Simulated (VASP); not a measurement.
# VOs: single point with r2SCAN

Crystal: VOs.

```
V Os
1.0
     3.01657    0.00000    0.00000
     0.00000    3.01657    0.00000
     0.00000    0.00000    3.01657
V Os
1 1
Direct
  0.00000 0.00000 0.00000
  0.50000 0.50000 0.50000
```

| Item | Value |
| --- | --- |
| Program | VASP 6.6.1 |
| Task | single point |
| Functional | r2SCAN |
| Potentials or basis | VASP PAW PBE potentials, release 64 (V_sv, Os) |
| Cutoff | 520 eV |
| k mesh | 8 × 8 × 8 |
| Occupations | methfessel-paxton, width 0.1 eV |
| Spin | collinear spin, ferromagnetic start |
| Starting moments | [2.0, 0.0] μB |
| Dipole correction | no |
| Further INCAR settings | ALGO = Normal; EDIFF = 1e-06; NBANDS = 22 |

```
Pressure                                              : -3.5 GPa
Net moment                                            : 0.00 μB per cell
Valence electrons inside the program's atomic spheres : V 11.59; Os 7.42
```

Levels at points of the mesh, in eV from the Fermi level:
Spin up:
```tsv
k point	band 7	band 8	band 9	band 10	band 11	band 12	band 13	band 14
(0.00, 0.00, 0.00)	-6.45	-2.33	-2.33	-2.33	0.90	0.90	2.48	2.48
(0.50, 0.00, 0.00)	-4.57	-2.61	-2.61	-1.95	-0.80	-0.65	-0.65	0.49
(0.50, 0.50, 0.00)	-4.32	-4.32	0.02	0.02	0.40	0.89	1.02	1.59
(0.50, 0.50, 0.50)	-5.05	-2.65	-2.65	-2.65	1.02	1.02	1.66	1.66
```
Spin down:
```tsv
k point	band 8	band 9	band 10	band 11	band 12	band 13
(0.00, 0.00, 0.00)	-2.33	-2.33	-2.33	0.90	0.90	2.48
(0.50, 0.00, 0.00)	-2.61	-2.61	-1.95	-0.80	-0.64	-0.64
(0.50, 0.50, 0.00)	-4.32	0.02	0.02	0.40	0.89	1.02
(0.50, 0.50, 0.50)	-2.65	-2.65	-2.65	1.02	1.02	1.66
```

Wall time 83 s on 1 thread of Intel(R) Xeon(R) 6975P-C (Granite Rapids), on a shared host, peak memory 0.18 GiB.

Caveat: the cell stands under tension; the moments typed at the start vanished in this run; the PAW data sets were made with another functional, which shifts forces and pressure a little; spin-orbit coupling is left out, which moves the levels of the heavy elements.
